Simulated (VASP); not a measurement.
# MnAlGe (P4/nmm) in VASP: a series of runs

Runs on MnAlGe. Level: PBEsol. Tasks: single point.

Everything below comes from runs of VASP 6.6.1. Logs are shortened: lines on timing, memory, paths and dates and some standing lists are left out, and cuts for length are marked.

## Step 1: The crystal as given

It takes space group P4/nmm (No. 129, tetragonal). The conventional cell has a = 3.914 Å, b = 3.914 Å, c = 5.933 Å, α = 90.00°, β = 90.00°, γ = 90.00°. Around Mn (site symmetry -4m2) lie 4 Al at 2.54 Å and 4 Ge at 2.57 Å and 4 Mn at 2.77 Å. Al (site symmetry 4mm) is surrounded by 4 Mn at 2.54 Å and 5 Ge at 2.65 to 2.77 Å. Ge (site symmetry 4mm) is surrounded by 4 Mn at 2.57 Å and 5 Al at 2.65 to 2.77 Å.

## Step 2: Single point, PBEsol, collinear spin, typed start

INCAR reads:

```
ALGO = Normal ; EDIFF = 1E-6
ENCUT = 520 ; GGA = PS
ISIF = 2 ; ISMEAR = -1
ISPIN = 2 ; LASPH = T
LCHARG = F ; LMAXMIX = 4
LORBIT = 11 ; LREAL = F
LWAVE = F ; MAGMOM = 4.5 4.5 0 0 0 0
NBANDS = 43 ; NELM = 150
PREC = Accurate ; SIGMA = 0.1
```

KPOINTS reads:

```
k-points
0
Gamma
  7 7 5
```

POSCAR reads:

```
MnAlGe
1.0
    3.9140000000      0.0000000000      0.0000000000
    0.0000000000      3.9140000000      0.0000000000
    0.0000000000      0.0000000000      5.9330000000
Mn Al Ge
2 2 2
Direct
    0.0000000000      0.0000000000      0.0000000000
    0.5000000000      0.5000000000      0.0000000000
    0.5000000000      0.0000000000      0.7270000000
    0.0000000000      0.5000000000      0.2730000000
    0.5000000000      0.0000000000      0.2800000000
    0.0000000000      0.5000000000      0.7200000000
```

Potentials or basis: VASP PAW PBE potentials, release 64 (Mn_pv, Al, Ge_d).

Launch:

```console
$ cat potpaw_PBE.64/Mn_pv/POTCAR potpaw_PBE.64/Al/POTCAR potpaw_PBE.64/Ge_d/POTCAR > POTCAR
$ mpirun -np 1 vasp_std > vasp.out
```

OUTCAR:

```text
EDIFF = 1E-6
   ENCUT = 520
   GGA = PS
   ISIF = 2
   ISMEAR = -1
   ISPIN = 2
   LASPH = T
   LORBIT = 11
   LREAL = F
   NELM = 150
   PREC = Accurate

 ion  position               nearest neighbor table
   1  0.000  0.000  0.000-   3 2.54   4 2.54   4 2.54   3 2.54   5 2.57   6 2.57   6 2.57   5 2.57
                             2 2.77   2 2.77   2 2.77   2 2.77
   2  0.500  0.500  0.000-   3 2.54   4 2.54   3 2.54   4 2.54   5 2.57   5 2.57   6 2.57   6 2.57
                             1 2.77   1 2.77   1 2.77   1 2.77
   3  0.500  0.000  0.727-   1 2.54   2 2.54   2 2.54   1 2.54   5 2.65   6 2.77   6 2.77   6 2.77
                             6 2.77
   4  0.000  0.500  0.273-   1 2.54   2 2.54   1 2.54   2 2.54   6 2.65   5 2.77   5 2.77   5 2.77
                             5 2.77
   5  0.500  0.000  0.280-   1 2.57   2 2.57   2 2.57   1 2.57   3 2.65   4 2.77   4 2.77   4 2.77
                             4 2.77
   6  0.000  0.500  0.720-   1 2.57   2 2.57   1 2.57   2 2.57   4 2.65   3 2.77   3 2.77   3 2.77
                             3 2.77

  LATTYP: Found a simple tetragonal cell.
 ALAT       =     3.9140000000
 C/A-ratio  =     1.5158405723

  Lattice vectors:

 A1 = (   3.9140000000,   0.0000000000,   0.0000000000)
 A2 = (   0.0000000000,   3.9140000000,   0.0000000000)
 A3 = (   0.0000000000,   0.0000000000,   5.9330000000)

Analysis of symmetry for initial positions (statically):
=====================================================================
 Subroutine PRICEL returns:
 Original cell was already a primitive cell.

 Routine SETGRP: Setting up the symmetry group for a
 simple tetragonal supercell.

 Subroutine GETGRP returns: Found 16 space group operations
 (whereof  8 operations were pure point group operations)
 out of a pool of 16 trial point group operations.

The static configuration has the point symmetry D_2d.
 The point group associated with its full space group is D_4h.

Analysis of symmetry for dynamics (positions and initial velocities):
=====================================================================
 Subroutine PRICEL returns:
 Original cell was already a primitive cell.

 Routine SETGRP: Setting up the symmetry group for a
 simple tetragonal supercell.

 Subroutine GETGRP returns: Found 16 space group operations
 (whereof  8 operations were pure point group operations)
 out of a pool of 16 trial point group operations.

The dynamic configuration has the point symmetry D_2d.
 The point group associated with its full space group is D_4h.

Analysis of structural, dynamic, and magnetic symmetry:
=====================================================================
 Subroutine PRICEL returns:
 Original cell was already a primitive cell.

 Routine SETGRP: Setting up the symmetry group for a
 simple tetragonal supercell.

 Subroutine GETGRP returns: Found 16 space group operations
 (whereof  8 operations were pure point group operations)
 out of a pool of 16 trial point group operations.

The overall configuration has the point symmetry D_2d.
 The point group associated with its full space group is D_4h.

 Subroutine INISYM returns: Found 16 space group operations
 (whereof  8 operations are pure point group operations),
 and found     1 'primitive' translations

----------------------------------------------------------------------------------------

                                     Primitive cell

  volume of cell :      90.8900

  direct lattice vectors                    reciprocal lattice vectors
     3.914000000  0.000000000  0.000000000     0.255493102  0.000000000  0.000000000
     0.000000000  3.914000000  0.000000000     0.000000000  0.255493102  0.000000000
     0.000000000  0.000000000  5.933000000     0.000000000  0.000000000  0.168548795

  length of vectors
     3.914000000  3.914000000  5.933000000     0.255493102  0.255493102  0.168548795

  position of ions in fractional coordinates (direct lattice)
     0.000000000  0.000000000  0.000000000
     0.500000000  0.500000000  0.000000000
     0.500000000  0.000000000  0.727000000
     0.000000000  0.500000000  0.273000000
     0.500000000  0.000000000  0.280000000
     0.000000000  0.500000000  0.720000000

  ion indices of the primitive-cell ions
   primitive index   ion index
                 1           1
                 2           2
[... 59 lines left out ...]
   number of dos      NEDOS =    301   number of ions     NIONS =      6
   total plane-waves  NPLWV =  43200
   dimension x,y,z NGX =    30 NGY =   30 NGZ =   48
   dimension x,y,z NGXF=    60 NGYF=   60 NGZF=   96
   ions per type =               2   2   2
   NGX,Y,Z   is equivalent  to a cutoff of  12.74, 12.74, 13.45 a.u.
   NGXF,Y,Z  is equivalent  to a cutoff of  25.48, 25.48, 26.90 a.u.
 SYSTEM =  unknown system
   PREC   = accura    normal or accurate (medium, high low for compatibility)
   ISTART =      0    job   : 0-new  1-cont  2-samecut
   ICHARG =      2    charge: 1-file 2-atom 10-const
   ISPIN  =      2    spin polarized calculation?
   LNONCOLLINEAR =      F non collinear calculations
   LSORBIT =      F    spin-orbit coupling
   LASPH  =      T    aspherical Exc in radial PAW
   ENCUT  =  520.0 eV  38.22 Ry    6.18 a.u.   7.28  7.28 11.03*2*pi/ulx,y,z
   NELM   =    150;   NELMIN=  2; NELMDL= -5     # of ELM steps
   EDIFF  = 0.1E-05   stopping-criterion for ELM
   LREAL  =      F    real-space projection
   EDIFFG = 0.1E-04   stopping-criterion for IOM
   NSW    =      0    number of steps for IOM
   IBRION =     -1    ionic relax: 0-MD 1-quasi-New 2-CG
   NFREE  =      0    steps in history (QN), initial steepest desc. (CG)
   ISIF   =      2    stress and relaxation
   ISYM   =      2    0-nonsym 1-usesym 2-fastsym
   POTIM  = 0.5000    time-step for ionic-motion
   TEBEG  =    0.0;   TEEND  =   0.0 temperature during run
   PSTRESS=    0.0 pullay stress
   NELECT =      60.0000    total number of electrons
   NUPDOWN=      -1.0000    fix difference up-down
   EMIN   =  10.00;   EMAX   =-10.00  energy-range for DOS
   EFERMI =   0.00;   METHOD = LEGACY
   ISMEAR =    -1;   SIGMA  =   0.10  broadening in eV -4-tet -1-fermi 0-gaus
   EFERMI_NEDOS =   21; number of points for ismear=-14 and -15
   IALGO  =     38    algorithm
   IMIX   =      4    mixing-type and parameters
     AMIX     =   0.40;   BMIX     =  1.00
     AMIX_MAG =   1.60;   BMIX_MAG =  1.00
  volume/ion in A,a.u.               =      15.15       102.23
  Fermi-wavevector in a.u.,A,eV,Ry     =   1.425454  2.693718 27.645943  2.031920
  Thomas-Fermi vector in A             =   2.545837
   LORBIT       =     11    0 simple, 1 ext, 2 COOP (PROOUT), +10 PAW based schemes
   GGA     = PS    functional components
   LHFCALC =     F    Hartree Fock is set to
   AEXX    =    0.0000 exact exchange contribution
   IVDW    =     0    specifies the selected vdW correction
   LEPSILON=     F    determine dielectric tensor
   LRPA    =     F    only Hartree local field effects (RPA)
 spin polarized calculation
  energy-cutoff  :      520.00
  volume of cell :       90.89
 maximum number of plane-waves:      2463
 NGX is ok and might be reduce to    30
   NGX = 15   NGY = 15   NGZ = 23

 number of electron      60.0000010 magnetization       3.4727431

 Free energy of the ion-electron system (eV)
  ---------------------------------------------------
  ext. energy  EPLUGINS =         0.00000000
  ---------------------------------------------------
  free energy    TOTEN  =       -38.70918371 eV

  energy without entropy =      -38.60345781  energy(sigma->0) =      -38.65632076

 E-fermi :   8.0779     XC(G=0): -11.6482

 val. band max:        8.0318057578   @ k =   0.2857   0.1429   0.4000
 cond. band min:       8.0812548117   @ k =   0.4286   0.1429   0.0000
 fundamental gap:      0.0494490539
 Fermi energy:         8.0779073815

 spin component 1

 k-point     1 :       0.0000    0.0000    0.0000
  band No.  band energies     occupation
      1     -40.6601      1.00000
      2     -40.6601      1.00000
      3     -40.5374      1.00000
      4     -40.5373      1.00000
      5     -40.5128      1.00000
      6     -40.4830      1.00000
[... 1069 lines left out ...]
     41      12.7763      0.00000
     42      13.3444      0.00000

 [... further k-points ...]

 spin component 2

 k-point     1 :       0.0000    0.0000    0.0000
  band No.  band energies     occupation
      1     -38.7987      1.00000
      2     -38.7987      1.00000
      3     -38.6724      1.00000
      4     -38.6646      1.00000
      5     -38.6646      1.00000
      6     -38.6395      1.00000
[... 1069 lines left out ...]
     41      13.2741      0.00000
     42      13.7859      0.00000

 [... further k-points ...]

 [bands above 42 left out]

------------------------ aborting loop because EDIFF is reached ----------------------------------------

  FORCE on cell =-STRESS in cart. coord.  units (eV):
  Direction    XX          YY          ZZ          XY          YZ          ZX
  --------------------------------------------------------------------------------------
  -------------------------------------------------------------------------------------
  Total       -2.6085152     -2.6085152     -4.0198174      0.0000000      0.0000000      0.0000000
  in kB      -45.9820110    -45.9820110    -70.8599628      0.0000000      0.0000000      0.0000000
  external PRESSURE =     -54.2746616 kB  Pullay stress =       0.0000000 kB

 VOLUME and BASIS-vectors are now :
 -----------------------------------------------------------------------------
  energy-cutoff  :      520.00
  volume of cell :       90.89
      direct lattice vectors                 reciprocal lattice vectors
     3.914000000  0.000000000  0.000000000     0.255493102  0.000000000  0.000000000
     0.000000000  3.914000000  0.000000000     0.000000000  0.255493102  0.000000000
     0.000000000  0.000000000  5.933000000     0.000000000  0.000000000  0.168548795

 POSITION                                       TOTAL-FORCE (eV/Angst)
 -----------------------------------------------------------------------------------
      0.00000      0.00000      0.00000         0.000000      0.000000      0.000000
      1.95700      1.95700      0.00000         0.000000     -0.000000      0.000000
      1.95700      0.00000      4.31329         0.000000      0.000000     -0.766989
      0.00000      1.95700      1.61971         0.000000      0.000000      0.766989
      1.95700      0.00000      1.66124        -0.000000      0.000000     -0.029081
      0.00000      1.95700      4.27176         0.000000      0.000000      0.029081
 -----------------------------------------------------------------------------------
    total drift:                                0.000000      0.000000      0.000000

  FREE ENERGIE OF THE ION-ELECTRON SYSTEM (eV)
  ---------------------------------------------------
  free  energy   TOTEN  =       -38.7091837110 eV

  energy  without entropy=      -38.6034578090  energy(sigma->0) =      -38.65632076

 total charge

# of ion       s       p       d       tot
------------------------------------------
    1        0.315   6.318   5.221  11.855
    2        0.315   6.318   5.221  11.855
    3        0.414   0.368   0.000   0.782
    4        0.414   0.368   0.000   0.782
    5        1.115   1.246  10.050  12.411
    6        1.115   1.246  10.050  12.411
--------------------------------------------------
tot          3.689  15.864  30.542  50.095

 magnetization (x)

# of ion       s       p       d       tot
------------------------------------------
    1        0.009   0.020   1.763   1.793
    2        0.009   0.020   1.763   1.793
    3       -0.013  -0.010   0.000  -0.023
    4       -0.013  -0.010   0.000  -0.023
    5       -0.005  -0.058   0.004  -0.058
    6       -0.005  -0.058   0.004  -0.058
--------------------------------------------------
tot         -0.017  -0.095   3.535   3.423
```

It took 3.3 min on 1 thread of Intel Xeon Platinum 8259CL at 2.50GHz (Skylake/Cascade Lake), shared host; peak memory 0.33 GiB.

Results:

```
Free energy                                           : -38.7092 eV
Pressure                                              : -5.4 GPa
Largest force                                         : 0.767 eV/Å
Band gap on the k mesh                                : none (metal or under the smearing width)
Net moment                                            : 3.47 μB per cell
Site moments                                          : Mn +1.79; Al -0.02; Ge -0.06 μB
Valence electrons inside the program's atomic spheres : Mn 11.86; Al 0.78; Ge 12.41
```

Forces on the atoms (eV/Å):
```
Mn   0.000  0.000  0.000
Mn   0.000  0.000  0.000
Al   0.000  0.000 -0.767
Al   0.000  0.000  0.767
Ge   0.000  0.000 -0.029
Ge   0.000  0.000  0.029
```

Caveat: the PAW data sets were made with another functional, which shifts forces and pressure a little.

## Step 3: Single point, PBEsol, collinear spin, typed start

INCAR reads:

```
SYSTEM = MnAlGe
ALGO = Normal
EDIFF = 1E-7
ENCUT = 520
GGA = PS
ISIF = 2
ISMEAR = -1
ISPIN = 2
LASPH = .True.
LCHARG = .False.
LMAXMIX = 4
LORBIT = 11
LREAL = .False.
LWAVE = .False.
MAGMOM = 2.08 2.08 0 0 0 0
NBANDS = 43
NELM = 150
NUPDOWN = 4.16
PREC = Accurate
SIGMA = 0.1
```

KPOINTS reads:

```
k-points
0
Gamma
  7 7 5
  0 0 0
```

POSCAR is that of step 2.

Potentials or basis: VASP PAW PBE potentials, release 64 (Mn_pv, Al, Ge_d).

Launch:

```console
$ cat potpaw_PBE.64/Mn_pv/POTCAR potpaw_PBE.64/Al/POTCAR potpaw_PBE.64/Ge_d/POTCAR > POTCAR
$ mpirun -np 1 vasp_std > vasp.out
```

It took 3.6 min on 1 thread of Intel Xeon Platinum 8259CL at 2.50GHz (Skylake/Cascade Lake), shared host; peak memory 0.34 GiB.

It converged, with:

```
Free energy                                           : -38.6587 eV
Pressure                                              : -3.9 GPa
Largest force                                         : 1.027 eV/Å
Net moment                                            : 4.16 μB per cell
Site moments                                          : Mn +2.10; Al -0.02; Ge -0.05 μB
Valence electrons inside the program's atomic spheres : Mn 11.85; Al 0.78; Ge 12.41
```

Forces in eV/Å, atoms in the order of the input:
```
Mn   0.000  0.000  0.000
Mn   0.000  0.000  0.000
Al   0.000  0.000 -1.027
Al   0.000  0.000  1.027
Ge   0.000  0.000  0.269
Ge   0.000  0.000 -0.269
```

Stress tensor (GPa, compression positive):
```
-3.59  0.00  0.00
 0.00 -3.59  0.00
 0.00  0.00 -4.57
```

Caveat: the PAW data sets were made with another functional, which shifts forces and pressure a little; the total moment is fixed, so each spin has its own Fermi level.

## Step 4: Single point, PBEsol, collinear spin, typed start

INCAR reads:

```
SYSTEM = MnAlGe
PREC = Accurate
ENCUT = 520
EDIFF = 1E-6
ISMEAR = -1
SIGMA = 0.1
LREAL = .False.
LASPH = .True.
NELM = 150
ALGO = Normal
ISIF = 2
LWAVE = .False.
LCHARG = .False.
ISPIN = 2
MAGMOM = 0.695 0.695 0 0 0 0
LORBIT = 11
NUPDOWN = 1.39
LMAXMIX = 4
GGA = PS
NBANDS = 43
```

KPOINTS reads:

```
Automatic mesh
0
Gamma
  7 7 5
  0 0 0
```

POSCAR is that of step 3.

Launch:

```console
$ cat potpaw_PBE.64/Mn_pv/POTCAR potpaw_PBE.64/Al/POTCAR potpaw_PBE.64/Ge_d/POTCAR > POTCAR
$ mpirun -np 1 vasp_std > vasp.out
```

Wall time 3.7 min (1 thread of Intel Xeon Platinum 8259CL at 2.50GHz (Skylake/Cascade Lake), shared host); peak memory 0.33 GiB.

The run converged. Its results:

- Free energy: -38.3475 eV
- Pressure: -7.8 GPa
- Largest force: 0.743 eV/Å
- Net moment: 1.39 μB per cell
- Site moments: Mn +0.81; Al -0.02; Ge -0.05 μB
- Valence electrons inside the program's atomic spheres: Mn 11.87; Al 0.78; Ge 12.40

Forces on the atoms (eV/Å):
```
Mn   0.000  0.000  0.000
Mn   0.000  0.000  0.000
Al   0.000  0.000 -0.206
Al   0.000  0.000  0.206
Ge   0.000  0.000 -0.743
Ge   0.000  0.000  0.743
```

Stress tensor (GPa, compression positive):
```
 -5.25   0.00   0.00
  0.00  -5.25   0.00
  0.00   0.00 -12.83
```

Caveat: the PAW data sets were made with another functional, which shifts forces and pressure a little; the total moment is fixed, so each spin has its own Fermi level.

## Step 5: Overview

| fixed moment (μB) | pressure (GPa) | moment (μB) | largest force (eV/Å) |
| --- | --- | --- | --- |
| - | -5.4 | 3.47 | 0.77 |
| 4.16 | -3.9 | 4.16 | 1.03 |
| 1.39 | -7.8 | 1.39 | 0.74 |

Alike in all rows: task single point; level PBEsol; potentials or basis VASP PAW PBE potentials, release 64 (Mn_pv, Al, Ge_d); spin collinear, typed start; cell as given; k mesh 7 × 7 × 5; cutoff (eV) 520; smearing fermi-dirac 0.1 eV.

Caveats: the PAW data sets were made with another functional, which shifts forces and pressure a little; the total moment is fixed, so each spin has its own Fermi level (some runs).

Total energies depend on the potentials used, so only differences within one code and one set of settings carry meaning.
